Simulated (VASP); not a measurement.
# Ta8O21 (a cell with a defect) in VASP: a series of runs, part 3 of 3

VASP 6.6.1. The steps go on from the part before.

## (7) Single point, LDA

Contents of INCAR:

```
ALGO = Normal
EDIFF = 1E-6
ENCUT = 520
GGA_COMPAT = False
ISIF = 2
ISMEAR = -1
LASPH = True
LCHARG = False
LREAL = False
LWAVE = False
NBANDS = 127
NELECT = 216.0
NELM = 120
PREC = Accurate
SIGMA = 0.01
```

Contents of KPOINTS:

```
Automatic mesh
0
Gamma
  1 1 1
  0.25 0.25 0.25
```

Contents of POSCAR:

```
Ta8O21
1.0
    0.0000000000     11.9846651800      3.5696847700
    5.7020527300      0.0000000000      3.5696847700
    5.7020527300     11.9846651800      0.0000000000
Ta O
8 21
Direct
    0.0990892900      0.4023328000      0.7526807400
    0.5907439400      0.8933796500      0.2615610900
    0.3898841500      0.0962776500      0.7477185800
    0.8971173500      0.6032600800      0.2407812300
    0.2748608300      0.2722421500      0.3685167000
    0.7182969100      0.7163053500      0.9244578300
    0.2496728000      0.2381262000      0.1076951300
    0.7555909000      0.7442056000      0.6016304800
    0.3472940200      0.6444123500      0.5657719900
    0.8080137000      0.1851768600      0.0698196700
    0.2028011900      0.7898336500      0.9198875200
    0.6760681800      0.3174812300      0.4302047700
    0.3789599700      0.6127503700      0.2179248600
    0.9570553400      0.0371026300      0.6664803700
    0.0768530600      0.9165990600      0.3102491300
    0.5677537900      0.4260740600      0.8094121600
    0.3688073500      0.0244083900      0.3867453800
    0.9693846000      0.6234337200      0.7821665700
    0.0662575200      0.3950539100      0.1942590200
    0.5977128100      0.9263797600      0.6623146700
    0.1958936800      0.3281478000      0.5674947200
    0.6659410000      0.8012256300      0.0962790400
    0.3107871700      0.1696435200      0.9221240100
    0.8230363400      0.6812307300      0.4103013500
    0.2213510800      0.2130974500      0.7794402000
    0.7785456000      0.7719041400      0.2227397700
    0.2384907100      0.2623237400      0.2519658300
    0.7300226900      0.7556151600      0.7602135500
   -0.3924809700      0.3833375900      1.0523858100
```

Potentials or basis: VASP PAW LDA potentials, release 64 (Ta_pv, O).

On the command line:

```
cat potpaw_LDA.64/Ta_pv/POTCAR potpaw_LDA.64/O/POTCAR > POTCAR
mpirun -np 1 vasp_std > vasp.out
```

OUTCAR:

```text
EDIFF = 1E-6
   ENCUT = 520
   ISIF = 2
   ISMEAR = -1
   LASPH = True
   LREAL = False
   NELECT = 216.0
   NELM = 120
   PREC = Accurate

 ion  position               nearest neighbor table
   1  0.099  0.402  0.753-  21 1.82  18 1.89   9 1.92  10 1.93  25 2.03   2 3.51
   2  0.591  0.893  0.262-  22 1.82  17 1.89   9 1.93  10 1.93  26 2.02   1 3.51
   3  0.390  0.096  0.748-  23 1.82  25 1.85  11 1.93  12 1.93  20 2.07   4 3.52
   4  0.897  0.603  0.241-  24 1.82  26 1.86  11 1.93  12 1.93  19 2.07   3 3.52
   5  0.275  0.272  0.369-  17 1.96  27 1.98  29 1.98  13 2.00  14 2.02  21 2.05   6 3.17
   6  0.718  0.716  0.924-  18 1.95  28 1.97  29 1.98  13 1.99  14 2.04  22 2.05   5 3.17
   7  0.250  0.238  0.108-  19 1.81  27 1.86  15 1.92  16 1.93  23 2.08   8 3.53
   8  0.756  0.744  0.602-  20 1.81  28 1.87  15 1.92  16 1.93  24 2.08   7 3.53
   9  0.347  0.644  0.566-   1 1.92   2 1.93
  10  0.808  0.185  0.070-   1 1.93   2 1.93
  11  0.203  0.790  0.920-   4 1.93   3 1.93
  12  0.676  0.317  0.430-   4 1.93   3 1.93
  13  0.379  0.613  0.218-   6 1.99   5 2.00
  14  0.957  0.037  0.666-   5 2.02   6 2.04
[... 13 lines left out ...]
  28  0.730  0.756  0.760-   8 1.87   6 1.97
  29  0.608  0.383  0.052-   5 1.98   6 1.98

  LATTYP: Found a face centered orthorhombic cell.
 ALAT       =     7.1393695400
 B/A-ratio  =     1.5973546958
 C/A-ratio  =     3.3573455227

  Lattice vectors:

 A1 = (   5.7020527300,  11.9846651800,   0.0000000000)
 A2 = (   0.0000000000,  11.9846651800,   3.5696847700)
 A3 = (   5.7020527300,   0.0000000000,   3.5696847700)

Analysis of symmetry for initial positions (statically):
=====================================================================
 Subroutine PRICEL returns:
 Original cell was already a primitive cell.

 Routine SETGRP: Setting up the symmetry group for a
 face centered orthorhombic supercell.

 Subroutine GETGRP returns: Found  1 space group operations
 (whereof  1 operations were pure point group operations)
 out of a pool of  8 trial point group operations.

The static configuration has the point symmetry C_1 .

[... 170 lines left out ...]
   GGA     = CA    functional components
   LHFCALC =     F    Hartree Fock is set to
   AEXX    =    0.0000 exact exchange contribution
   IVDW    =     0    specifies the selected vdW correction
   LEPSILON=     F    determine dielectric tensor
   LRPA    =     F    only Hartree local field effects (RPA)
 non-spin polarized calculation
  energy-cutoff  :      520.00
  volume of cell :      487.88
 maximum number of plane-waves:     13140
 NGX is ok and might be reduce to    96
   NGX = 47   NGY = 25   NGZ = 49

 number of electron     215.9999974 magnetization

 Free energy of the ion-electron system (eV)
  ---------------------------------------------------
  ext. energy  EPLUGINS =         0.00000000
  ---------------------------------------------------
  free energy    TOTEN  =      -296.82412749 eV

  energy without entropy =     -296.82412749  energy(sigma->0) =     -296.82412749

 E-fermi :   0.1300     XC(G=0):  -9.3373

 val. band max:       -0.1509845156   @ k =  -0.2500   0.0000   0.0000
 cond. band min:       2.5618735607   @ k =   0.0000  -0.0000  -0.2500
 fundamental gap:      2.7128580762
 Fermi energy:         0.1299990991

 k-point     1 :       0.2500    0.2500    0.2500
  band No.  band energies     occupation
      1     -34.9222      2.00000
      2     -34.9061      2.00000
      3     -34.8695      2.00000
      4     -34.8562      2.00000
      5     -34.8160      2.00000
      6     -34.7709      2.00000
[... 481 lines left out ...]
    119       4.0220      0.00000
    120       4.1016      0.00000
 [bands above 120 left out]

------------------------ aborting loop because EDIFF is reached ----------------------------------------

  FORCE on cell =-STRESS in cart. coord.  units (eV):
  Direction    XX          YY          ZZ          XY          YZ          ZX
  --------------------------------------------------------------------------------------
  -------------------------------------------------------------------------------------
  Total        4.6962007      6.2020214     -4.8443591     -1.4222891     -0.0118092     -0.0197224
  in kB       15.4219835     20.3669898    -15.9085250     -4.6706946     -0.0387806     -0.0647668
  external PRESSURE =       6.6268161 kB  Pullay stress =       0.0000000 kB

 VOLUME and BASIS-vectors are now :
 -----------------------------------------------------------------------------
  energy-cutoff  :      520.00
  volume of cell :      487.88
      direct lattice vectors                 reciprocal lattice vectors
     0.000000000 11.984665180  3.569684770    -0.087687719  0.041719981  0.140068390
     5.702052730  0.000000000  3.569684770     0.087687719 -0.041719981  0.140068390
     5.702052730 11.984665180  0.000000000     0.087687719  0.041719981 -0.140068390

 POSITION                                       TOTAL-FORCE (eV/Angst)
 -----------------------------------------------------------------------------------
      6.58595     10.20818      1.78992        -0.021536      0.126183      0.014082
      6.58553     10.21459      5.29785         0.051365      0.129189      0.029975
      4.81251     13.63379      1.73544        -0.125906      0.032770     -0.012587
      4.81277     13.63733      5.35587        -0.124306      0.054049     -0.027320
      3.65364      7.71066      1.95299         0.048632      0.035394     -0.089374
      9.35572     19.68787      5.12108         0.001546     -0.031758      0.102749
[... 21 lines left out ...]
      8.64334     17.85998      5.30326         0.005523      0.099516     -0.023129
      2.48452      7.90874      3.53705         0.138941      0.017652      0.046059
 -----------------------------------------------------------------------------------
    total drift:                               -0.000441      0.000711     -0.000632

  FREE ENERGIE OF THE ION-ELECTRON SYSTEM (eV)
  ---------------------------------------------------
  free  energy   TOTEN  =      -296.8241274858 eV

  energy  without entropy=     -296.8241274858  energy(sigma->0) =     -296.82412749
```

OSZICAR:

```text
N       E                     dE             d eps       ncg     rms          rms(c)
DAV:   1     0.203173861444E+04    0.20317E+04   -0.12006E+05  1064   0.164E+03
DAV:   2    -0.181806876081E+03   -0.22135E+04   -0.21646E+04  1244   0.445E+02
DAV:   3    -0.354782107393E+03   -0.17298E+03   -0.17202E+03  1112   0.128E+02
DAV:   4    -0.359266161226E+03   -0.44841E+01   -0.44693E+01  1248   0.209E+01
DAV:   5    -0.359362785620E+03   -0.96624E-01   -0.96448E-01  1200   0.297E+00    0.104E+02
DAV:   6    -0.299665449192E+03    0.59697E+02   -0.39078E+02  1208   0.592E+01    0.407E+01
DAV:   7    -0.297570424084E+03    0.20950E+01   -0.34683E+01  1136   0.181E+01    0.238E+01
DAV:   8    -0.296837139607E+03    0.73328E+00   -0.26669E+00  1424   0.603E+00    0.138E+00
DAV:   9    -0.296823287835E+03    0.13852E-01   -0.18387E-01  1232   0.164E+00    0.678E-01
DAV:  10    -0.296822470912E+03    0.81692E-03   -0.25497E-02  1200   0.536E-01    0.347E-01
DAV:  11    -0.296823603681E+03   -0.11328E-02   -0.67006E-03  1400   0.347E-01    0.135E-01
DAV:  12    -0.296823961617E+03   -0.35794E-03   -0.14343E-03  1304   0.148E-01    0.655E-02
DAV:  13    -0.296824105839E+03   -0.14422E-03   -0.47015E-04  1264   0.871E-02    0.347E-02
DAV:  14    -0.296824122443E+03   -0.16603E-04   -0.91416E-05  1360   0.445E-02    0.171E-02
DAV:  15    -0.296824128169E+03   -0.57265E-05   -0.39116E-05  1192   0.232E-02    0.925E-03
DAV:  16    -0.296824127486E+03    0.68332E-06   -0.53705E-06  1128   0.128E-02
   1 F= -.29682413E+03 E0= -.29682413E+03  d E =-.337784E-12
```

Run time: 6.1 min. Hardware: 1 thread of Intel Xeon 6975P-C (Granite Rapids), shared host; peak memory 0.69 GiB.

What came out:

* Free energy: -296.8241 eV
* Largest force: 0.224 eV/Å

Forces on the atoms (eV/Å):
```
Ta  -0.022  0.126  0.014
Ta   0.051  0.129  0.030
Ta  -0.126  0.033 -0.013
Ta  -0.124  0.054 -0.027
Ta   0.049  0.035 -0.089
Ta   0.002 -0.032  0.103
Ta  -0.109 -0.041 -0.021
Ta  -0.109 -0.029 -0.018
O   -0.091 -0.127  0.012
O   -0.111 -0.088 -0.002
O    0.142  0.061  0.016
O    0.111  0.094 -0.008
O   -0.191  0.117 -0.003
O   -0.112  0.069 -0.037
O    0.122 -0.082 -0.003
O    0.127 -0.071  0.001
O    0.008 -0.120  0.063
O    0.050 -0.003 -0.071
O    0.048 -0.100  0.027
O    0.047 -0.093 -0.006
O   -0.045 -0.116 -0.005
O   -0.082 -0.082 -0.047
O    0.063  0.092  0.017
O    0.063  0.084  0.016
O    0.051 -0.061  0.030
O    0.039 -0.079 -0.023
O    0.004  0.110  0.022
O    0.006  0.100 -0.023
O    0.139  0.018  0.046
```

Levels at points of the mesh, in eV from the Fermi level:
```tsv
k point	band 104	band 105	band 106	band 107	band 108	band 109	band 110	band 111	band 112	band 113
(0.25, 0.25, 0.25)	-1.05	-0.85	-0.76	-0.52	-0.28	2.44	2.63	2.82	3.05	3.27
```

Caveat: the k points lie up to 1.07 Å⁻¹ apart; the cell carries a net charge on a neutralising background, which shifts energy and pressure; the cell is charged against a uniform background, so pressure and absolute levels hang on convention; spin-orbit coupling is left out, which moves the levels of the heavy elements.
